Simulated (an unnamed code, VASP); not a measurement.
**Cross-check of Al36NO53 (amorphous Al2O3 at 2.75 g/cm^3) between VASP and the unnamed code**

Aim: how closely do two programs agree when they are given the same cell, functional and k mesh? Of the first pair: The structure shown is the start of the unnamed-code relaxation below; VASP solves that cell, so the two are compared at the walk's first step.

Calculated with the unnamed code; plane waves, with VASP 6.6.1 beside it; PBE.

### Step 1. Set-up

The cell holds 90 atoms: 36 Al, 53 O and 1 N. Its edges and angles: a = 10.355 Å, b = 10.355 Å, c = 10.355 Å, α = 90.0°, β = 90.0°, γ = 90.0°. It derives from Al2O3 (amorphous Al2O3 at 2.75 g/cm^3). As first built, before any earlier steps moved the atoms or strained the cell (in the runner's words): 90 atoms (36 Al, 54 O) placed at random at 2.75 g/cm^3, melted at 5000 K for 10 ps at fixed volume with the Morse and Coulomb pair potential with partial charges (Pedone, Malavasi, Menziani, Cormack and Segre, J. Phys. Chem. B 110, 11780 (2006)). Quenched from 5000 K to 300 K at 50 K/ps and fixed volume, held 5 ps, then minimised at fixed cell. Nearest the centre at fractional (0.719, 0.458, 0.462): N90 at 0.00 Å, Al34 at 1.73 Å, Al14 at 1.76 Å, O49 at 2.72 Å, Al12 at 2.87 Å, O71 at 2.90 Å, O67 at 2.92 Å, O44 at 2.98 Å.

### Step 2. The unnamed code: relaxation, PBE

The unnamed code runs on its default PAW (the set named soft_2) files.

The two programs are compared at the cell with which this relaxation starts, whose forces are those of its first step.

The input, input.yaml:

```yaml
crystal:
  lattice:
    - [10.3547, 0.0, 0.0]
    - [0.0, 10.3547, 0.0]
    - [0.0, 0.0, 10.3547]
  atoms:
    - { symbol: Al, position: [0.95838, 0.78869, 0.24048] }
    - { symbol: Al, position: [0.36751, 0.17846, 0.20887] }
    - { symbol: Al, position: [0.60804, 0.10217, 0.32383] }
    - { symbol: Al, position: [0.64779, 0.1495, 0.63023] }
    - { symbol: Al, position: [0.52521, 0.83301, 0.38997] }
    - { symbol: Al, position: [0.23906, 0.15153, 0.79125] }
    - { symbol: Al, position: [0.22774, 0.75101, 0.7222] }
    - { symbol: Al, position: [0.34739, 0.37458, 0.98634] }
    - { symbol: Al, position: [0.13037, 0.08036, 0.35644] }
    - { symbol: Al, position: [0.05777, 0.26923, 0.98246] }
    - { symbol: Al, position: [0.66562, 0.8622, 0.12782] }
    - { symbol: Al, position: [0.80586, 0.72133, 0.45264] }
    - { symbol: Al, position: [0.23082, 0.7988, 0.40747] }
    - { symbol: Al, position: [0.60286, 0.53101, 0.36015], spin: 0.6 }
    - { symbol: Al, position: [0.85717, 0.01715, 0.45929] }
    - { symbol: Al, position: [0.34575, 0.07619, 0.50135] }
    - { symbol: Al, position: [0.31603, 0.53633, 0.52414] }
    - { symbol: Al, position: [0.89453, 0.02223, 0.01645] }
    - { symbol: Al, position: [0.75097, 0.65909, 0.75872] }
    - { symbol: Al, position: [0.46797, 0.94048, 0.69275] }
    - { symbol: Al, position: [0.0112, 0.48788, 0.36527] }
    - { symbol: Al, position: [0.43972, 0.62884, 0.81142] }
    - { symbol: Al, position: [0.92715, 0.87372, 0.73634] }
    - { symbol: Al, position: [0.87461, 0.66986, 0.0054] }
    - { symbol: Al, position: [0.93043, 0.15283, 0.73664] }
    - { symbol: Al, position: [0.1743, 0.58487, 0.99873] }
    - { symbol: Al, position: [0.16886, 0.98755, 0.07232] }
    - { symbol: Al, position: [0.59692, 0.57629, 0.03453] }
    - { symbol: Al, position: [0.37169, 0.76326, 0.13873] }
    - { symbol: Al, position: [0.41415, 0.35978, 0.68927] }
    - { symbol: Al, position: [0.7911, 0.39006, 0.88215] }
    - { symbol: Al, position: [0.64616, 0.16585, 0.05668] }
    - { symbol: Al, position: [0.88819, 0.23061, 0.23749] }
    - { symbol: Al, position: [0.81608, 0.40085, 0.58467], spin: 0.6 }
    - { symbol: Al, position: [0.31939, 0.48928, 0.25888] }
    - { symbol: Al, position: [0.12695, 0.30418, 0.56142] }
    - { symbol: O, position: [0.11655, 0.79621, 0.29011] }
    - { symbol: O, position: [0.91661, 0.02112, 0.8496] }
    - { symbol: O, position: [0.48804, 0.13472, 0.10199] }
    - { symbol: O, position: [0.18688, 0.50119, 0.37197] }
    - { symbol: O, position: [0.43948, 0.53074, 0.66763] }
    - { symbol: O, position: [0.46751, 0.93231, 0.51694] }
    - { symbol: O, position: [0.68061, 0.27802, 0.93967] }
    - { symbol: O, position: [0.92144, 0.63476, 0.35812] }
    - { symbol: O, position: [0.38053, 0.78028, 0.31384] }
    - { symbol: O, position: [0.61078, 0.01802, 0.72912] }
    - { symbol: O, position: [0.28844, 0.87579, 0.04947] }
    - { symbol: O, position: [0.00737, 0.92822, 0.10323] }
    - { symbol: O, position: [0.6354, 0.70218, 0.41111] }
    - { symbol: O, position: [0.26077, 0.39452, 0.60785] }
    - { symbol: O, position: [0.79709, 0.24124, 0.65752] }
    - { symbol: O, position: [0.33289, 0.05881, 0.68185] }
    - { symbol: O, position: [0.08999, 0.83669, 0.73152] }
    - { symbol: O, position: [0.20751, 0.20016, 0.4521] }
    - { symbol: O, position: [0.95983, 0.11436, 0.35492] }
    - { symbol: O, position: [0.17027, 0.40521, 0.98905] }
    - { symbol: O, position: [0.21952, 0.96477, 0.44818] }
    - { symbol: O, position: [0.60359, 0.93457, 0.2733] }
    - { symbol: O, position: [0.81319, 0.74837, 0.62183] }
    - { symbol: O, position: [0.39528, 0.79719, 0.75048] }
    - { symbol: O, position: [0.25163, 0.63013, 0.84879] }
    - { symbol: O, position: [0.42988, 0.50985, 0.39375] }
    - { symbol: O, position: [0.94583, 0.17842, 0.08306] }
    - { symbol: O, position: [0.34476, 0.3441, 0.16341] }
    - { symbol: O, position: [0.02914, 0.64102, 0.05594] }
    - { symbol: O, position: [0.24767, 0.6955, 0.55018] }
    - { symbol: O, position: [0.79013, 0.4894, 0.73298] }
    - { symbol: O, position: [0.09834, 0.19893, 0.69699] }
    - { symbol: O, position: [0.4423, 0.14122, 0.36108] }
    - { symbol: O, position: [0.91349, 0.01061, 0.61733] }
    - { symbol: O, position: [0.98492, 0.39953, 0.52389] }
    - { symbol: O, position: [0.85891, 0.8695, 0.37511] }
    - { symbol: O, position: [0.5403, 0.74993, 0.085] }
    - { symbol: O, position: [0.60487, 0.66437, 0.84486] }
    - { symbol: O, position: [0.16529, 0.12464, 0.94754] }
    - { symbol: O, position: [0.96305, 0.37612, 0.25141] }
    - { symbol: O, position: [0.80973, 0.76503, 0.13594] }
    - { symbol: O, position: [0.94056, 0.30209, 0.86215] }
    - { symbol: O, position: [0.77022, 0.53214, 0.98723] }
    - { symbol: O, position: [0.34927, 0.28346, 0.83604] }
    - { symbol: O, position: [0.70068, 0.09172, 0.46832] }
    - { symbol: O, position: [0.72473, 0.00441, 0.04548] }
    - { symbol: "N", position: [0.71874, 0.45796, 0.46146], spin: 0.6 }
    - { symbol: O, position: [0.859, 0.75421, 0.85743] }
    - { symbol: O, position: [0.45815, 0.50135, 0.94805] }
    - { symbol: O, position: [0.2129, 0.09574, 0.20485] }
    - { symbol: O, position: [0.51697, 0.25454, 0.61121] }
    - { symbol: O, position: [0.71675, 0.19493, 0.223] }
    - { symbol: O, position: [0.59115, 0.51573, 0.19364] }
    - { symbol: O, position: [0.2942, 0.60511, 0.12932] }
magnetization:
  spin_polarized: true
kpoints:
  mp_grid: { grid: [1, 1, 1] }
hamiltonian:
  xc: pbe
scf:
  occupations: { method: fermi_dirac, width: 0.025 }
  lower_state_search: "off"
output:
  forces: true
  eigenvalues: true
relax:
  f_tol: 0.05
  max_steps: 90
```

Command:

```
> dft run input.yaml --threads 4 --pin off --max-ram 8192MiB --backend cpu --events-out ev --progress --plain --runs-dir out
```

Numbers of over 12 decimals in the logs are rounded to 6 here.

Log:

```text
Engine: dft, x86_64-unknown-linux-gnu
Pseudopotentials: kind: paw
Pseudopotential: Al, paw, valence charge 3, recommended cutoff 420 eV (normal), Al.paw
Pseudopotential: O, paw, valence charge 6, recommended cutoff 420 eV (normal), O.paw
Pseudopotential: N, paw, valence charge 5, recommended cutoff 420 eV (normal), N.paw
Functional definition: PBE
  parameter kappa = 0.804
  parameter beta = 0.066725
  exchange = pbe_x(kappa = kappa, mu = beta*pi^2/3)
  correlation = pbe_c(beta = beta)
Crystal: 90 atoms, lattice volume = 1110.229 Å³
Basis set: ecut = 420 eV, 21823 PW (Γ), exchange–correlation on 144×144×144 points (8 copies of the dense FFT grid, shifted against one another)
Bands: 307, of which v1, the nominal top of the filled ones, is band 216 counted from 1 (215 counted from 0)
Symmetry: 1 space group operations
Space group: P1 (ITA 1), of the structure as read, at distance tolerance 1.0e-4 Å
Magnetic group: BNS 1.1 (UNI 1), of the structure as read, at distance tolerance 1.0e-4 Å
k-points: 1
Non-local potential: Al, projectors of the file, l = 0: 2, l = 1: 2, l = 2: 1
Non-local potential: O, projectors of the file, l = 0: 2, l = 1: 2, l = 2: 1
Non-local potential: N, projectors of the file, l = 0: 2, l = 1: 2, l = 2: 1
PAW form: soft (Blöchl's): semilocal exchange-correlation on the pseudo side does not see the compensation charge
PAW one-centre angular grid: Al, 110 points (default); XC on 64 Gauss nodes
PAW one-centre angular grid: O, 110 points (default); XC on 64 Gauss nodes
PAW one-centre angular grid: N, 110 points (default); XC on 64 Gauss nodes
Initial density: superposition of atomic densities (chi_scale 0.1, normalization cell, long waves kept (reshape's long-wave potential 0.30 eV rms))
Starting moments: Σ|m| = 1.8 μB on 3 of 90 sites
Initial wavefunctions: pseudopotential atomic-orbital guess
Functional: x = pbe(κ = 0.804, μ = 0.219515), c = pbe(β = 0.066725)
SCF iter   1: F=—  HF=-49979.056893 eV  |F-HF|=—  |Δ(HF+E_count)|=         —  Δρ=6.26e-2 (↑5.98e-2 ↓6.26e-2)  dr2=1.89e2  dr2_m=2.68e-1  M=0.064 μB ∫|m|=0.245 μB  β_m=0.30  ethr=3.10e-3  ⟨swp⟩=6.0  Hψ=2634  notcnv=0  defer=48
preconditioner: auto → Resta (q_TF=auto, 2.330 Å⁻¹)  ε∞=3.0  [insulator: Δε(μ)=5.220 eV  Ē_g=16.358 eV  σ=0.025 eV  W_gap=0.70  n_scr=250 (ndim 8)  ℏωp=23.1 eV  f_vac=0.011  D(μ)=31.60/eV (n_scr^D=202)  ε∞_Penn≈3.0]
spin=Collinear: Resta preconditioning applied to the charge; magnetization (m = ρ↑ − ρ↓) channel mixes plain (no charge-response kernel on spin).
SCF iter   2: F=—  HF=-49936.480791 eV  |F-HF|=—  |Δ(HF+E_count)|=    4.26e1  Δρ=2.79e-2 (↑2.66e-2 ↓2.79e-2)  dr2=3.76e1  dr2_m=2.75e-1  M=1.000 μB ∫|m|=1.065 μB  β_m=0.30  ethr=3.10e-3  ⟨swp⟩=3.0  Hψ=1166  notcnv=0  defer=168
SCF iter   3: F=—  HF=-49928.386955 eV  |F-HF|=—  |Δ(HF+E_count)|=    8.09e0  Δρ=1.68e-2 (↑1.58e-2 ↓1.68e-2)  dr2=6.64e0  dr2_m=1.33e-1  M=1.000 μB ∫|m|=1.061 μB  β_m=0.30  ethr=3.10e-3  ⟨swp⟩=2.0  Hψ=1060  notcnv=0  defer=168
SCF iter   4: F=—  HF=-49927.851734 eV  |F-HF|=—  |Δ(HF+E_count)|=   5.35e-1  Δρ=1.01e-2 (↑9.16e-3 ↓1.01e-2)  dr2=2.03e0  dr2_m=9.69e-2  M=1.000 μB ∫|m|=1.063 μB  β_m=0.30  ethr=1.54e-3  ⟨swp⟩=2.0  Hψ=463  notcnv=0  defer=168
SCF iter   5: F=—  HF=-49927.982514 eV  |F-HF|=—  |Δ(HF+E_count)|=   1.31e-1  Δρ=3.12e-3 (↑3.12e-3 ↓2.95e-3)  dr2=8.00e-2  dr2_m=7.02e-2  M=1.000 μB ∫|m|=1.063 μB  β_m=0.30  ethr=4.71e-4  ⟨swp⟩=2.5  Hψ=1054  notcnv=0  defer=168
SCF iter   6: F=—  HF=-49928.063794 eV  |F-HF|=—  |Δ(HF+E_count)|=   8.13e-2  Δρ=2.38e-3 (↑2.38e-3 ↓2.11e-3)  dr2=3.13e-2  dr2_m=4.11e-2  M=1.000 μB ∫|m|=1.065 μB  β_m=0.30  ethr=1.86e-5  ⟨swp⟩=2.0  Hψ=789  notcnv=0  defer=168
SCF iter   7: F=—  HF=-49928.123756 eV  |F-HF|=—  |Δ(HF+E_count)|=   6.00e-2  Δρ=1.64e-3 (↑1.64e-3 ↓1.49e-3)  dr2=5.91e-3  dr2_m=2.35e-2  M=1.000 μB ∫|m|=1.067 μB  β_m=0.30  ethr=7.27e-6  ⟨swp⟩=3.0  Hψ=788  notcnv=0  defer=168
SCF iter   8: F=—  HF=-49928.143057 eV  |F-HF|=—  |Δ(HF+E_count)|=   1.93e-2  Δρ=1.18e-3 (↑1.14e-3 ↓1.18e-3)  dr2=1.10e-3  dr2_m=1.35e-2  M=1.000 μB ∫|m|=1.069 μB  β_m=0.30  ethr=1.37e-6  ⟨swp⟩=2.0  Hψ=954  notcnv=0  defer=168
SCF iter   9: F=—  HF=-49928.151185 eV  |F-HF|=—  |Δ(HF+E_count)|=   8.13e-3  Δρ=9.06e-4 (↑8.59e-4 ↓9.06e-4)  dr2=2.02e-4  dr2_m=7.88e-3  M=1.000 μB ∫|m|=1.072 μB  β_m=0.30  ethr=2.54e-7  ⟨swp⟩=2.5  Hψ=786  notcnv=0  defer=168
Mixer restart at iter 9: flushing history
spin-set hold released at iteration 9 (site moments contracting): the magnetisation degrees of freedom join the quasi-Newton model from the next iteration; the mixer history was flushed
SCF iter  10: F=—  HF=-49928.155492 eV  |F-HF|=—  |Δ(HF+E_count)|=   4.31e-3  Δρ=6.96e-4 (↑6.54e-4 ↓6.96e-4)  dr2=1.92e-4  dr2_m=4.60e-3  M=1.000 μB ∫|m|=1.074 μB  β_m=0.65  ethr=4.68e-8  ⟨swp⟩=3.0  Hψ=1189  notcnv=0  defer=168
[...]
--- Relaxed structure (17 steps of the walk, 14 accepted, 0 SCFs on fresh bases) ---
  F+E_penalty+E_count = -49928.69077037 eV   max|allowed force component| = 2.616e-2 eV/Å
  atoms:
    - { symbol: Al, position: [0.948403, 0.795210, 0.251556] }
    - { symbol: Al, position: [0.363057, 0.175603, 0.209632] }
    - { symbol: Al, position: [0.607135, 0.104254, 0.326548] }
    - { symbol: Al, position: [0.653520, 0.151773, 0.631371] }
    - { symbol: Al, position: [0.518473, 0.838753, 0.386696] }
    - { symbol: Al, position: [0.241583, 0.153074, 0.790826] }
    - { symbol: Al, position: [0.227410, 0.751543, 0.720301] }
    - { symbol: Al, position: [0.349013, 0.371523, 0.986729] }
    - { symbol: Al, position: [0.126512, 0.043988, 0.354188] }
    - { symbol: Al, position: [0.059652, 0.267847, 0.981538] }
    - { symbol: Al, position: [0.664664, 0.864246, 0.128387] }
    - { symbol: Al, position: [0.798037, 0.697967, 0.457114] }
    - { symbol: Al, position: [0.226645, 0.798782, 0.412253] }
    - { symbol: Al, position: [0.598446, 0.540908, 0.353272] }
    - { symbol: Al, position: [0.852076, 0.00849366, 0.459961] }
    - { symbol: Al, position: [0.344693, 0.078421, 0.500502] }
    - { symbol: Al, position: [0.315723, 0.532485, 0.521997] }
    - { symbol: Al, position: [0.893330, 0.023530, 0.013964] }
    - { symbol: Al, position: [0.752138, 0.658382, 0.763457] }
    - { symbol: Al, position: [0.470862, 0.943285, 0.690819] }
    - { symbol: Al, position: [0.014186, 0.486834, 0.365395] }
    - { symbol: Al, position: [0.437779, 0.628957, 0.810144] }
    - { symbol: Al, position: [0.925322, 0.872032, 0.735788] }
    - { symbol: Al, position: [0.877521, 0.672764, 0.00927657] }
[...]
- { symbol: Al, position: [0.372046, 0.763146, 0.135320] }
    - { symbol: Al, position: [0.417608, 0.359298, 0.688455] }
    - { symbol: Al, position: [0.794464, 0.390238, 0.887261] }
    - { symbol: Al, position: [0.643849, 0.166889, 0.058019] }
    - { symbol: Al, position: [0.889474, 0.222055, 0.240676] }
    - { symbol: Al, position: [0.829772, 0.404670, 0.591274] }
    - { symbol: Al, position: [0.320835, 0.488151, 0.255869] }
    - { symbol: Al, position: [0.130996, 0.293731, 0.553925] }
    - { symbol: O, position: [0.099798, 0.850204, 0.309989] }
    - { symbol: O, position: [0.916322, 0.021979, 0.847778] }
    - { symbol: O, position: [0.483175, 0.139544, 0.097682] }
    - { symbol: O, position: [0.188479, 0.503550, 0.367681] }
    - { symbol: O, position: [0.435521, 0.531267, 0.666308] }
    - { symbol: O, position: [0.472605, 0.937966, 0.516021] }
    - { symbol: O, position: [0.682334, 0.279343, 0.942322] }
    - { symbol: O, position: [0.936906, 0.641025, 0.354932] }
    - { symbol: O, position: [0.371234, 0.783191, 0.311418] }
    - { symbol: O, position: [0.613493, 0.020695, 0.729900] }
    - { symbol: O, position: [0.283343, 0.869184, 0.044378] }
    - { symbol: O, position: [0.00514228, 0.925571, 0.095391] }
    - { symbol: O, position: [0.623967, 0.707615, 0.406342] }
    - { symbol: O, position: [0.268372, 0.382596, 0.596455] }
    - { symbol: O, position: [0.804765, 0.242507, 0.653833] }
    - { symbol: O, position: [0.340016, 0.065949, 0.681956] }
    - { symbol: O, position: [0.088205, 0.834231, 0.731288] }
    - { symbol: O, position: [0.199362, 0.185532, 0.442734] }
    - { symbol: O, position: [0.956593, 0.099380, 0.351633] }
    - { symbol: O, position: [0.171540, 0.404298, 0.987959] }
    - { symbol: O, position: [0.227908, 0.957644, 0.468114] }
    - { symbol: O, position: [0.596293, 0.939275, 0.269315] }
    - { symbol: O, position: [0.810984, 0.744755, 0.624924] }
    - { symbol: O, position: [0.395739, 0.798584, 0.745999] }
[...]
- { symbol: O, position: [0.723779, 0.00580261, 0.045193] }
    - { symbol: N, position: [0.741650, 0.501784, 0.465687] }
    - { symbol: O, position: [0.857968, 0.756385, 0.861201] }
    - { symbol: O, position: [0.456402, 0.500939, 0.947433] }
    - { symbol: O, position: [0.215043, 0.083148, 0.205713] }
    - { symbol: O, position: [0.531470, 0.265485, 0.613305] }
    - { symbol: O, position: [0.715484, 0.194247, 0.223720] }
    - { symbol: O, position: [0.588984, 0.516461, 0.188803] }
    - { symbol: O, position: [0.293964, 0.605638, 0.128937] }
```

It took 3.6 min on 4 threads of AMD EPYC 9B14 (Zen 4), shared host; peak memory 2.1 GiB.

(Part 1 of 2 ends here.)

[Lines on the potential files, build, host, timing and source positions are cut from VASP's logs without a mark.]

[Logs are printed without paths, hosts, clocks, repeated set-up lines and the standing remarks that a program may print on its own settings, such as how far it seeks lower states.]

[Hosts, paths, dates, database ids (printed as entryN), source tags and the programs' standing remarks are cut or masked in the printed files.]

[VASP runs that did not converge can be left out without a line of their own.]
